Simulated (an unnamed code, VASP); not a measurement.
**CuI in two plane-wave programs**

One calculation is typed for both programs; each brings its own data sets. How far apart do they land? The cell is taken from a series of runs on this material, whose earlier steps may have relaxed, scaled, displaced or heated it; both programs get it as it stands.

Program: the unnamed code. Level of theory: plane waves, with VASP 6.6.1 beside it; LDA. Results are calculated unless marked as measured.

## (1) The structure

The structure is trigonal, space group P-3m1 (No. 164). The conventional cell has a = 4.007 Å, b = 4.007 Å, c = 7.017 Å, α = 90.00°, β = 90.00°, γ = 120.00°. Nearest to Cu lie 4 I at 2.54 to 2.61 Å and 3 Cu at 2.66 Å. I has 4 Cu at 2.54 to 2.61 Å nearest. Farther neighbours and most contacts between anions are not listed.

## (2) the unnamed code: relaxation of cell and atoms, LDA

The unnamed code runs on its default PAW (the set named soft_2) files.

The relaxed volume is the usual yardstick between codes: in a stiff, nearly cubic crystal its relative difference is about their pressure difference at one cell divided by the bulk modulus.

The input, input.yaml:

```yaml
crystal:
  lattice:
    - [4.0073328313, 0.0, 0.0]
    - [-2.0036664156, 3.4704520333, 0.0]
    - [0.0, 0.0, 7.0170498059]
  atoms:
    - { symbol: Cu, position: [0.6666666667, 0.3333333333, 0.5941580608] }
    - { symbol: Cu, position: [0.3333333333, 0.6666666667, 0.4058419392] }
    - { symbol: I, position: [0.3333333333, 0.6666666667, 0.767339827] }
    - { symbol: I, position: [0.6666666667, 0.3333333333, 0.232660173] }
kpoints:
  mp_grid: { grid: [9, 9, 4] }
hamiltonian:
  xc: lda
scf:
  occupations: { method: gaussian, width: 0.02 }
output:
  forces: true
  stress: true
  eigenvalues: true
relax:
  adjacent_minimum: "off"
  f_tol: 0.005
  max_steps: 80
  cell: { stress_tol: 0.05 }
```

Command:

```
$ dft run input.yaml --threads 2 --pin off --max-ram 5120MiB --backend cpu --events-out ev --progress --plain --runs-dir out
```

Numbers of over 12 decimals in the logs are rounded to 6 here.

What it wrote:

```text
Engine: dft, x86_64-unknown-linux-gnu
Pseudopotentials: kind: paw
Pseudopotential: Cu, paw, valence charge 19, recommended cutoff 420 eV (normal), Cu.paw
Pseudopotential: I, paw, valence charge 17, recommended cutoff 420 eV (normal), I.paw
Functional definition: SPW92
  exchange = slater_x
  correlation = pw_c
Crystal: 4 atoms, lattice volume = 97.588 Å³
Basis set: ecut = 420 eV, 1943 PW (Γ)
Bands: 44, of which v1, the nominal top of the filled ones, is band 36 counted from 1 (35 counted from 0)
Symmetry: 12 space group operations
Space group: P-3m1 (ITA 164), of the structure as read, at distance tolerance 4.6e-5 Å
k-points: 43 of 324
Non-local potential: Cu, projectors of the file, l = 0: 3, l = 1: 2, l = 2: 3, l = 3: 1
Non-local potential: I, projectors of the file, l = 0: 2, l = 1: 2, l = 2: 2, l = 3: 2
PAW form: soft (Blöchl's): semilocal exchange-correlation on the pseudo side does not see the compensation charge
PAW frozen core: Cu, regenerated for the run's functional, and the local potential with it (the file was generated under x = pbe(κ = 0.804, μ = 0.219515), c = pbe(β = 0.066725))
PAW frozen core: I, regenerated for the run's functional, and the local potential with it (the file was generated under x = pbe(κ = 0.804, μ = 0.219515), c = pbe(β = 0.066725))
PAW one-centre angular grid: Cu, 590 points (default); XC on 64 Gauss nodes
PAW one-centre angular grid: I, 590 points (default); XC on 64 Gauss nodes
Initial density: superposition of atomic densities (neutral atoms: chi_scale 0, normalization atom), corrected by the library's trained network
Initial wavefunctions: pseudopotential atomic-orbital guess
Functional: x = slater, c = lda
SCF iter   1: F=—  HF=-27823.639219 eV  |F-HF|=—  |Δ(HF+E_count)|=         —  Δρ=1.24e-2  dr2=6.94e-2  ethr=1.77e-3  ⟨swp⟩=8.3  Hψ=8505  notcnv=0  defer=1
preconditioner: auto → Resta (q_TF=auto, 2.593 Å⁻¹)  ε∞=6.6  [insulator: Δε(μ)=1.496 eV  Ē_g=9.496 eV  σ=0.020 eV  W_gap=1.00  n_scr=34 (ndim 8)  ℏωp=22.6 eV  f_vac=0.132  D(μ)=0.00/eV (n_scr^D=0)  ε∞_Penn≈6.6]
SCF iter   2: F=—  HF=-27823.635498 eV  |F-HF|=—  |Δ(HF+E_count)|=   3.72e-3  Δρ=7.86e-3  dr2=4.36e-2  ethr=9.64e-5  ⟨swp⟩=2.8  Hψ=4122  notcnv=0  defer=109
SCF iter   3: F=—  HF=-27823.622217 eV  |F-HF|=—  |Δ(HF+E_count)|=   1.33e-2  Δρ=2.60e-3  dr2=3.20e-3  ethr=6.05e-5  ⟨swp⟩=2.1  Hψ=2614  notcnv=0  defer=109
SCF iter   4: F=—  HF=-27823.621754 eV  |F-HF|=—  |Δ(HF+E_count)|=   4.63e-4  Δρ=3.13e-4  dr2=7.99e-5  ethr=4.44e-6  ⟨swp⟩=2.0  Hψ=2622  notcnv=0  defer=109
SCF iter   5: F=—  HF=-27823.621748 eV  |F-HF|=—  |Δ(HF+E_count)|=   6.26e-6  Δρ=1.25e-4  dr2=1.37e-5  ethr=1.11e-7  ⟨swp⟩=2.0  Hψ=2989  notcnv=0  defer=109
SCF iter   6: F=—  HF=-27823.621752 eV  |F-HF|=—  |Δ(HF+E_count)|=   4.17e-6  Δρ=7.01e-5  dr2=3.50e-6  ethr=1.91e-8  ⟨swp⟩=2.3  Hψ=2738  notcnv=0  defer=109
SCF iter   7: F=—  HF=-27823.621752 eV  |F-HF|=—  |Δ(HF+E_count)|=   2.17e-7  Δρ=1.81e-5  dr2=3.24e-7  ethr=4.86e-9  ⟨swp⟩=2.0  Hψ=2977  notcnv=0  defer=109
SCF iter   8: F=—  HF=-27823.621752 eV  |F-HF|=—  |Δ(HF+E_count)|=   2.23e-8  Δρ=1.09e-5  dr2=1.03e-7  ethr=1.39e-10  ⟨swp⟩=9.8  Hψ=8500  notcnv=0
SCF iter   9: F=-27823.621752 eV  HF=-27823.621752 eV  |F-HF|=1.01e-9  |Δ(HF+E_count)|=   1.14e-8  Δρ=3.24e-6  dr2=6.16e-9  ethr=1.39e-10  ⟨swp⟩=4.0  Hψ=5973  notcnv=0
SCF 1 converged in 9 iterations: F = -27823.621752 eV  dr2 = 6.16e-9
  greatest PAW one-centre occupation: 1.000 electrons in one spin orbital (limit 2), on the Cu atom at site 1 (counted from 0), in its partial waves of l = 0
relax step   1: F+E_penalty+E_count = -27823.62175210 eV  Δ(F+E_penalty+E_count) = +0.000e0 eV  max|allowed force component| = 2.664e-4 eV/Å  Δτ_max = 0.0000 Å  P = -0.006 GPa  Ω = 97.588 Å³  (9 SCF iters, dr2 threshold 1.00e-7 eV, accepted)
Initial density: handed on by an earlier stage of this run
Initial wavefunctions: pseudopotential atomic-orbital guess (no wavefunctions were taken with the density)
iter 1 solved again at ethr=4.16e-7 eV; its pass at ethr=3.10e-3 eV (dr2=3.00e-4 eV) is discarded
SCF iter   1: F=—  HF=-27823.621758 eV  |F-HF|=—  |Δ(HF+E_count)|=         —  Δρ=3.71e-6  dr2=7.38e-9  ethr=4.16e-7  ⟨swp⟩=3.2  Hψ=13367  notcnv=0
eigensolver tolerance schedule: the retry pair's looser diagonalisation over-reported the residual by 40599.75 of it (diagonalisation noise at an unbounded share of the residual, at the tolerance the schedule requests for it); recorded, not acted on — ethr = c·dr2/N_el stays at c = 1.0e-1
preconditioner: auto → Resta (q_TF=auto, 2.593 Å⁻¹)  ε∞=6.6  [insulator: Δε(μ)=1.563 eV  Ē_g=9.562 eV  σ=0.020 eV  W_gap=1.00  n_scr=34 (ndim 8)  ℏωp=22.6 eV  f_vac=0.125  D(μ)=0.00/eV (n_scr^D=0)  ε∞_Penn≈6.6]
SCF iter   2: F=—  HF=-27823.621752 eV  |F-HF|=—  |Δ(HF+E_count)|=   6.12e-6  Δρ=7.33e-7  dr2=8.84e-10  ethr=1.02e-11  ⟨swp⟩=3.1  Hψ=4412  notcnv=0
SCF iter   3: F=—  HF=-27823.621752 eV  |F-HF|=—  |Δ(HF+E_count)|=  3.64e-10  Δρ=2.51e-6  dr2=3.76e-9  ethr=1.23e-12  ⟨swp⟩=2.0  Hψ=3440  notcnv=0
SCF iter   4: F=—  HF=-27823.621752 eV  |F-HF|=—  |Δ(HF+E_count)|=  6.33e-10  Δρ=2.67e-7  dr2=1.22e-10  ethr=1.23e-12  ⟨swp⟩=2.0  Hψ=3396  notcnv=0
SCF iter   5: F=—  HF=-27823.621752 eV  |F-HF|=—  |Δ(HF+E_count)|=  3.64e-11  Δρ=2.26e-7  dr2=6.47e-11  ethr=1.00e-12  ⟨swp⟩=5.6  Hψ=7242  notcnv=0
SCF iter   6: F=-27823.621752 eV  HF=-27823.621752 eV  |F-HF|=0.00e0  |Δ(HF+E_count)|=  2.18e-11  Δρ=7.77e-8  dr2=8.41e-12  ethr=1.00e-12  ⟨swp⟩=4.0  Hψ=5847  notcnv=0
SCF 2 converged in 6 iterations: F = -27823.621752 eV  dr2 = 8.41e-12
relax step   2: F+E_penalty+E_count = -27823.62175211 eV  Δ(F+E_penalty+E_count) = -1.310e-9 eV  max|allowed force component| = 2.732e-4 eV/Å  Δτ_max = 0.0000 Å  P = -0.007 GPa  Ω = 97.588 Å³  stress off target by 1.03e-2 GPa  SCF on the basis re-selected at this cell (its energy is not comparable with the rows above)  (6 SCF iters)
basis re-selected at this cell: Δ(F+E_penalty+E_count) = -1.310e-9 eV, ΔP = -0.000 GPa vs the last step (what re-selecting the basis moved, of the pressure what is left beyond the Pulay correction that the steps carried, after the strain that the cell walked since its last selection, with what the two solves' SCF thresholds leave and, on support functions, any second-order correction that the steps lacked; it is no m [...]
SCF converged after 6 iterations
Free energy (F): -27823.621752 eV
Harris-Foulkes:  -27823.621752 eV  (|F-HF|=0.00e0)
Internal energy: -27823.621752 eV  (E = F + TS)
E sigma→0 (E₀):  -27823.621752 eV
Fermi energy:    10.248589 eV
--- Per-component energies (eV) ---
  E_band       = -1640.466215
  E_kinetic    = 985.238727
  E_local      = -16460.308343  (includes V_loc(G=0)·N_el)
  E_nonlocal   = 639.004371
  E_hartree    = 7730.475830
  E_xc         = -431.674648
  E_vxc        = -487.011370  (∫ρ·V_xc dr)
  E_paw        = -12525.484981  (= ΣΔE_a)
  E_vpaw       = -1778.342034  (= ΣTr[D̂ρ^β])
  E_aug_tail   = 0.000550  (compensation charges beyond the density's cutoff)
  E_ewald      = -7763.335008
  E_core_change = 2.461750  (= ΣΔE_core)
  E_smearing   = -0.000000  (= −TS)
  E_closure    = 0.000000  (closes the sum)
  Σ components = -27823.621752   (vs F -27823.621752, Δ=0.00e0)
--- Forces (eV/Å), atoms counted from 1 ---
  atom   1  Cu    -0.00000000    -0.00000000    -0.00008257
  atom   2  Cu     0.00000000     0.00000000     0.00008257
  atom   3  I      0.00000000    -0.00000000     0.00027320
  atom   4  I     -0.00000000     0.00000000    -0.00027320
  max |Σ_I F_I| component: 1.85e-17 eV/Å
--- Stress (GPa, compression-positive) ---
       -0.004671      -0.000000       0.000000
       -0.000000      -0.004671       0.000000
        0.000000       0.000000      -0.010263
  P = ⅓ Tr σ = -0.0065 GPa (-0.065 kbar)
--- Band table (eV; the first three rows and the last of 43) ---
  k-point 0: bands = [... 32 lower, 8.9721, 8.9890, 9.4671, 9.4671, 11.0299, 12.5024, 14.1818, 15.2057, ... 4 higher]
  k-point 1: bands = [... 32 lower, 9.0206, 9.0206, 9.3967, 9.3967, 11.8613, 12.5403, 13.9846, 15.0155, ... 4 higher]
  k-point 2: bands = [... 32 lower, 9.1003, 9.1003, 9.2949, 9.2949, 12.5127, 12.5904, 13.9794, 14.8964, ... 4 higher]
  k-point 42: bands = [... 32 lower, 7.6343, 8.1959, 8.1959, 8.4830, 12.5362, 12.5362, 13.4280, 15.0919, ... 4 higher]
--- Relaxed structure (1 steps of the walk, 1 accepted, 1 SCFs on fresh bases) ---
  F+E_penalty+E_count = -27823.62175211 eV   max|allowed force component| = 2.732e-4 eV/Å   (the final SCF, on the basis selected at the relaxed cell)
  cell:  # Å, volume = 97.5879 Å³
    - [4.007333, -2.886741325524238e-11, 0.0]
    - [-2.003666, 3.470452, 0.0]
    - [0.0, 0.0, 7.0170498059]
  atoms:
    - { symbol: Cu, position: [0.666667, 0.333333, 0.594158] }
    - { symbol: Cu, position: [0.333333, 0.666667, 0.405842] }
    - { symbol: I, position: [0.333333, 0.666667, 0.767340] }
    - { symbol: I, position: [0.666667, 0.333333, 0.232660] }
```

It took 7.2 s on 2 threads of Intel Xeon Platinum 8488C (Sapphire Rapids), shared host; peak memory 0.5 GiB.

Reading the cycles: dr2 is the Hartree energy of the density residual (eV), the measure of convergence; HF is the Harris–Foulkes estimate of the energy, which meets the free energy F at convergence.

(Part 1 of 2 ends here.)

[Lines on the potential files, build, host, timing and source positions are cut from VASP's logs without a mark.]

[Logs are printed without paths, hosts, clocks, repeated set-up lines and the standing remarks that a program may print on its own settings, such as how far it seeks lower states.]

[Hosts, paths, dates, database ids (printed as entryN), source tags and the programs' standing remarks are cut or masked in the printed files.]

[VASP runs that did not converge can be left out without a line of their own.]
